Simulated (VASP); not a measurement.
# NdSb (Fm-3m) in VASP: a series of runs

Runs on NdSb. Level: LDA. Tasks: single point.

Everything below comes from runs of VASP 6.6.1. Logs are shortened: lines on timing, memory, paths and dates and some standing lists are left out, and cuts for length are marked.

## 1. The cell of the first run

The structure is cubic, space group Fm-3m (No. 225). The conventional cell has a = 6.493 Å, b = 6.493 Å, c = 6.493 Å, α = 90.00°, β = 90.00°, γ = 90.00°. Within 4.3 Å of Nd (site symmetry m-3m) lie 6 Sb at 3.25 Å. Sb (site symmetry m-3m) has 6 Nd at 3.25 Å within 4.3 Å.

## 2. Single point, LDA, collinear spin, ferromagnetic start

INCAR reads:

```
SYSTEM = NdSb
PREC = Accurate
ENCUT = 600
EDIFF = 1E-6
ISMEAR = 1
SIGMA = 0.1
LREAL = .False.
LASPH = .True.
NELM = 200
ALGO = Normal
ISIF = 2
LWAVE = .False.
LCHARG = .True.
ISPIN = 2
MAGMOM = 2.1 0
LORBIT = 11
LMAXMIX = 6
GGA = CA
LELF = .True.
LVHAR = .True.
NBANDS = 20
GGA_COMPAT = .False.
```

KPOINTS reads:

```
regular mesh
0
Gamma
  9 9 9
  0 0 0
```

POSCAR reads:

```
NdSb
1.0
    0.0000000000      3.2463229892      3.2463229892
    3.2463229892      0.0000000000      3.2463229892
    3.2463229892      3.2463229892      0.0000000000
Nd Sb
1 1
Direct
    0.0000000000      0.0000000000      0.0000000000
    0.5000000000      0.5000000000      0.5000000000
```

Potentials or basis: VASP PAW PBE potentials, release 64 (Nd, Sb).

Started as:

```bash
> cat potpaw_PBE.64/Nd/POTCAR potpaw_PBE.64/Sb/POTCAR > POTCAR
> mpirun -np 1 vasp_std > vasp.out
```

OUTCAR:

```text
SYSTEM = NdSb
   PREC = Accurate
   ENCUT = 600
   EDIFF = 1E-6
   ISMEAR = 1
   LREAL = .False.
   LASPH = .True.
   NELM = 200
   ISIF = 2
   ISPIN = 2
   LORBIT = 11
   GGA = CA

 ion  position               nearest neighbor table
   1  0.000  0.000  0.000-   2 3.25   2 3.25   2 3.25   2 3.25   2 3.25   2 3.25
   2  0.500  0.500  0.500-   1 3.25   1 3.25   1 3.25   1 3.25   1 3.25   1 3.25

  LATTYP: Found a face centered cubic cell.
 ALAT       =     6.4926459784

  Lattice vectors:

 A1 = (   0.0000000000,   3.2463229892,   3.2463229892)
 A2 = (   3.2463229892,   0.0000000000,   3.2463229892)
 A3 = (   3.2463229892,   3.2463229892,   0.0000000000)

Analysis of symmetry for initial positions (statically):
=====================================================================
 Subroutine PRICEL returns:
 Original cell was already a primitive cell.

 Routine SETGRP: Setting up the symmetry group for a
 face centered cubic supercell.

 Subroutine GETGRP returns: Found 48 space group operations
 (whereof 48 operations were pure point group operations)
 out of a pool of 48 trial point group operations.

The static configuration has the point symmetry O_h .

Analysis of symmetry for dynamics (positions and initial velocities):
=====================================================================
 Subroutine PRICEL returns:
 Original cell was already a primitive cell.

 Routine SETGRP: Setting up the symmetry group for a
 face centered cubic supercell.

 Subroutine GETGRP returns: Found 48 space group operations
 (whereof 48 operations were pure point group operations)
 out of a pool of 48 trial point group operations.

The dynamic configuration has the point symmetry O_h .

Analysis of structural, dynamic, and magnetic symmetry:
=====================================================================
 Subroutine PRICEL returns:
 Original cell was already a primitive cell.

 Routine SETGRP: Setting up the symmetry group for a
 face centered cubic supercell.

 Subroutine GETGRP returns: Found 48 space group operations
 (whereof 48 operations were pure point group operations)
 out of a pool of 48 trial point group operations.

The overall configuration has the point symmetry O_h .

 Subroutine INISYM returns: Found 48 space group operations
 (whereof 48 operations are pure point group operations),
 and found     1 'primitive' translations

----------------------------------------------------------------------------------------

                                     Primitive cell

  volume of cell :      68.4235

  direct lattice vectors                    reciprocal lattice vectors
     0.000000000  3.246322989  3.246322989    -0.154020411  0.154020411  0.154020411
     3.246322989  0.000000000  3.246322989     0.154020411 -0.154020411  0.154020411
     3.246322989  3.246322989  0.000000000     0.154020411  0.154020411 -0.154020411

  length of vectors
     4.590993999  4.590993999  4.590993999     0.266771177  0.266771177  0.266771177

  position of ions in fractional coordinates (direct lattice)
     0.000000000  0.000000000  0.000000000
     0.500000000  0.500000000  0.500000000

  ion indices of the primitive-cell ions
   primitive index   ion index
                 1           1
                 2           2

----------------------------------------------------------------------------------------

 KPOINTS: regular mesh

Automatic generation of k-mesh.
 Grid dimensions read from file:
 generate k-points for:    9    9    9

 Generating k-lattice:

  Cartesian coordinates                     Fractional coordinates (reciprocal lattice)
    -0.017113379  0.017113379  0.017113379     0.111111111  0.000000000  0.000000000
     0.017113379 -0.017113379  0.017113379     0.000000000  0.111111111  0.000000000
     0.017113379  0.017113379 -0.017113379     0.000000000  0.000000000  0.111111111

  Length of vectors
     0.029641242  0.029641242  0.029641242

  Shift w.r.t. Gamma in fractional coordinates (k-lattice)
     0.000000000  0.000000000  0.000000000

 Subroutine IBZKPT returns following result:
 ===========================================

 Found     35 irreducible k-points:

 Following reciprocal coordinates:
            Coordinates               Weight
  0.000000  0.000000  0.000000      1.000000
  0.111111  0.000000  0.000000      8.000000
  0.222222  0.000000  0.000000      8.000000
  0.333333  0.000000  0.000000      8.000000
  0.444444  0.000000  0.000000      8.000000
  0.111111  0.111111  0.000000      6.000000
[... 16 lines left out ...]
 -0.333333  0.333333  0.000000     12.000000
  0.444444  0.444444  0.000000      6.000000
 [... further k-points ...]
   k-points           NKPTS =     35   k-points in BZ     NKDIM =     35   number of bands    NBANDS=     20
   number of dos      NEDOS =    301   number of ions     NIONS =      2
   total plane-waves  NPLWV =  64000
   dimension x,y,z NGX =    40 NGY =   40 NGZ =   40
   dimension x,y,z NGXF=    80 NGYF=   80 NGZF=   80
   ions per type =               1   1
   NGX,Y,Z   is equivalent  to a cutoff of  14.48, 14.48, 14.48 a.u.
   NGXF,Y,Z  is equivalent  to a cutoff of  28.97, 28.97, 28.97 a.u.
 SYSTEM =  NdSb
   PREC   = accura    normal or accurate (medium, high low for compatibility)
   ISTART =      0    job   : 0-new  1-cont  2-samecut
   ICHARG =      2    charge: 1-file 2-atom 10-const
   ISPIN  =      2    spin polarized calculation?
   LNONCOLLINEAR =      F non collinear calculations
   LSORBIT =      F    spin-orbit coupling
   LASPH  =      T    aspherical Exc in radial PAW
   ENCUT  =  600.0 eV  44.10 Ry    6.64 a.u.   9.17  9.17  9.17*2*pi/ulx,y,z
   NELM   =    200;   NELMIN=  2; NELMDL= -5     # of ELM steps
   EDIFF  = 0.1E-05   stopping-criterion for ELM
   LREAL  =      F    real-space projection
   EDIFFG = 0.1E-04   stopping-criterion for IOM
   NSW    =      0    number of steps for IOM
   IBRION =     -1    ionic relax: 0-MD 1-quasi-New 2-CG
   NFREE  =      0    steps in history (QN), initial steepest desc. (CG)
   ISIF   =      2    stress and relaxation
   ISYM   =      2    0-nonsym 1-usesym 2-fastsym
   POTIM  = 0.5000    time-step for ionic-motion
   TEBEG  =    0.0;   TEEND  =   0.0 temperature during run
   PSTRESS=    0.0 pullay stress
   NELECT =      19.0000    total number of electrons
   NUPDOWN=      -1.0000    fix difference up-down
   EMIN   =  10.00;   EMAX   =-10.00  energy-range for DOS
   EFERMI =   0.00;   METHOD = LEGACY
   ISMEAR =     1;   SIGMA  =   0.10  broadening in eV -4-tet -1-fermi 0-gaus
   EFERMI_NEDOS =   21; number of points for ismear=-14 and -15
   IALGO  =     38    algorithm
   IMIX   =      4    mixing-type and parameters
     AMIX     =   0.40;   BMIX     =  1.00
     AMIX_MAG =   1.60;   BMIX_MAG =  1.00
  volume/ion in A,a.u.               =      34.21       230.87
  Fermi-wavevector in a.u.,A,eV,Ry     =   1.068048  2.018319 15.520541  1.140728
  Thomas-Fermi vector in A             =   2.203684
   LORBIT       =     11    0 simple, 1 ext, 2 COOP (PROOUT), +10 PAW based schemes
   GGA     = CA    functional components
   LHFCALC =     F    Hartree Fock is set to
   AEXX    =    0.0000 exact exchange contribution
   IVDW    =     0    specifies the selected vdW correction
   LEPSILON=     F    determine dielectric tensor
   LRPA    =     F    only Hartree local field effects (RPA)
 spin polarized calculation
 Methfessel and Paxton  Order N= 1 SIGMA  =   0.10
  energy-cutoff  :      600.00
  volume of cell :       68.42
 maximum number of plane-waves:      2301
 NGX is ok and might be reduce to    40
   NGX = 19   NGY = 19   NGZ = 19

 number of electron      19.0000001 magnetization       3.0930966

 Free energy of the ion-electron system (eV)
  ---------------------------------------------------
  ext. energy  EPLUGINS =         0.00000000
  ---------------------------------------------------
  free energy    TOTEN  =       -13.58337972 eV

  energy without entropy =      -13.59582612  energy(sigma->0) =      -13.58752852

 E-fermi :   4.2318     XC(G=0):  -9.6310

 val. band max:        4.1956056106   @ k =   0.2222   0.2222   0.0000
 cond. band min:       4.2817187046   @ k =  -0.4444   0.1111   0.0000
 fundamental gap:      0.0861130940
 Fermi energy:         4.2317749315

 spin component 1

 k-point     1 :       0.0000    0.0000    0.0000
  band No.  band energies     occupation
      1     -32.6967      1.00000
      2     -13.9056      1.00000
      3     -13.9056      1.00000
      4     -13.9056      1.00000
      5      -4.5866      1.00000
      6       3.8437      1.00000
[... 12 lines left out ...]
     19       6.4841      0.00000
     20       6.4841      0.00000
[... 507 lines left out ...]
 k-point    24 :       0.4444    0.4444    0.0000
  band No.  band energies     occupation
      1     -32.6866      1.00000
      2     -14.0422      1.00000
      3     -13.9606      1.00000
      4     -13.9606      1.00000
      5      -3.8597      1.00000
      6       2.5574      1.00000
[... 12 lines left out ...]
     19       8.4375      0.00000
     20       8.4376      0.00000

 [... further k-points ...]

 spin component 2

 k-point     1 :       0.0000    0.0000    0.0000
  band No.  band energies     occupation
      1     -31.3575      1.00000
      2     -12.8961      1.00000
      3     -12.8961      1.00000
      4     -12.8961      1.00000
      5      -4.6185      1.00000
      6       4.6458     -0.00000
[... 12 lines left out ...]
     19       6.7963      0.00000
     20       6.7963      0.00000
[... 507 lines left out ...]
 k-point    24 :       0.4444    0.4444    0.0000
  band No.  band energies     occupation
      1     -31.3455      1.00000
      2     -13.0587      1.00000
      3     -12.9611      1.00000
      4     -12.9611      1.00000
      5      -3.9102      1.00000
      6       2.6192      1.00000
[... 12 lines left out ...]
     19       8.9322      0.00000
     20       8.9323      0.00000

 [... further k-points ...]

------------------------ aborting loop because EDIFF is reached ----------------------------------------

  FORCE on cell =-STRESS in cart. coord.  units (eV):
  Direction    XX          YY          ZZ          XY          YZ          ZX
  --------------------------------------------------------------------------------------
  -------------------------------------------------------------------------------------
  Total       -2.0294358     -2.0294358     -2.0294358      0.0000000     -0.0000000      0.0000000
  in kB      -47.5204689    -47.5204689    -47.5204689      0.0000000     -0.0000000      0.0000000
  external PRESSURE =     -47.5204689 kB  Pullay stress =       0.0000000 kB

 VOLUME and BASIS-vectors are now :
 -----------------------------------------------------------------------------
  energy-cutoff  :      600.00
  volume of cell :       68.42
      direct lattice vectors                 reciprocal lattice vectors
     0.000000000  3.246322989  3.246322989    -0.154020411  0.154020411  0.154020411
     3.246322989  0.000000000  3.246322989     0.154020411 -0.154020411  0.154020411
     3.246322989  3.246322989  0.000000000     0.154020411  0.154020411 -0.154020411

 POSITION                                       TOTAL-FORCE (eV/Angst)
 -----------------------------------------------------------------------------------
      0.00000      0.00000      0.00000         0.000000      0.000000      0.000000
      3.24632      3.24632      3.24632         0.000000      0.000000      0.000000
 -----------------------------------------------------------------------------------
    total drift:                                0.000000     -0.000000     -0.000000

  FREE ENERGIE OF THE ION-ELECTRON SYSTEM (eV)
  ---------------------------------------------------
  free  energy   TOTEN  =       -13.5833797215 eV

  energy  without entropy=      -13.5958261197  energy(sigma->0) =      -13.58752852

 total charge

# of ion       s       p       d       f       tot
--------------------------------------------------
    1        1.971   5.390   0.441   3.238  11.040
    2        1.141   1.389   0.008   0.000   2.538
--------------------------------------------------
tot          3.112   6.779   0.449   3.238  13.579

 magnetization (x)

# of ion       s       p       d       f       tot
--------------------------------------------------
    1       -0.007  -0.116   0.015   3.130   3.022
    2       -0.006  -0.072   0.001   0.000  -0.077
--------------------------------------------------
tot         -0.012  -0.188   0.016   3.130   2.945
```

Wall time 4.1 min (1 thread of Intel Xeon (Emerald Rapids), shared host); peak memory 0.28 GiB.

What came out:

* Free energy: -13.5834 eV
* Pressure: -4.8 GPa
* Net moment: 3.09 μB per cell
* Site moments: Nd +3.02; Sb -0.08 μB
* Valence electrons inside the program's atomic spheres: Nd 11.04; Sb 2.54

Levels at points of the mesh, in eV from the Fermi level:
Spin up:
| k point | band 7 | band 8 | band 9 | band 10 | band 11 | band 12 | band 13 | band 14 | band 15 | band 16 |
| --- | --- | --- | --- | --- | --- | --- | --- | --- | --- | --- |
| (0.00, 0.00, 0.00) | -0.39 | -0.39 | -0.14 | -0.14 | -0.14 | 0.20 | 1.60 | 1.60 | 1.60 | 1.68 |
Spin down:
```csv
k point,band 4,band 5,band 6,band 7,band 8,band 9,band 10,band 11,band 12,band 13
"(0.00, 0.00, 0.00)",-17.13,-8.85,0.41,0.41,0.41,1.67,1.88,1.88,1.88,2.35
```

Caveat: the magnetic or orbital state may not be the lowest; the cell stands under tension; the PAW data sets were made with another functional, which shifts forces and pressure a little; spin-orbit coupling is left out, which moves the levels of the heavy elements; semilocal functionals describe open f shells poorly, which spoils levels, moments and volumes.

(Part 1 of 2 ends here.)
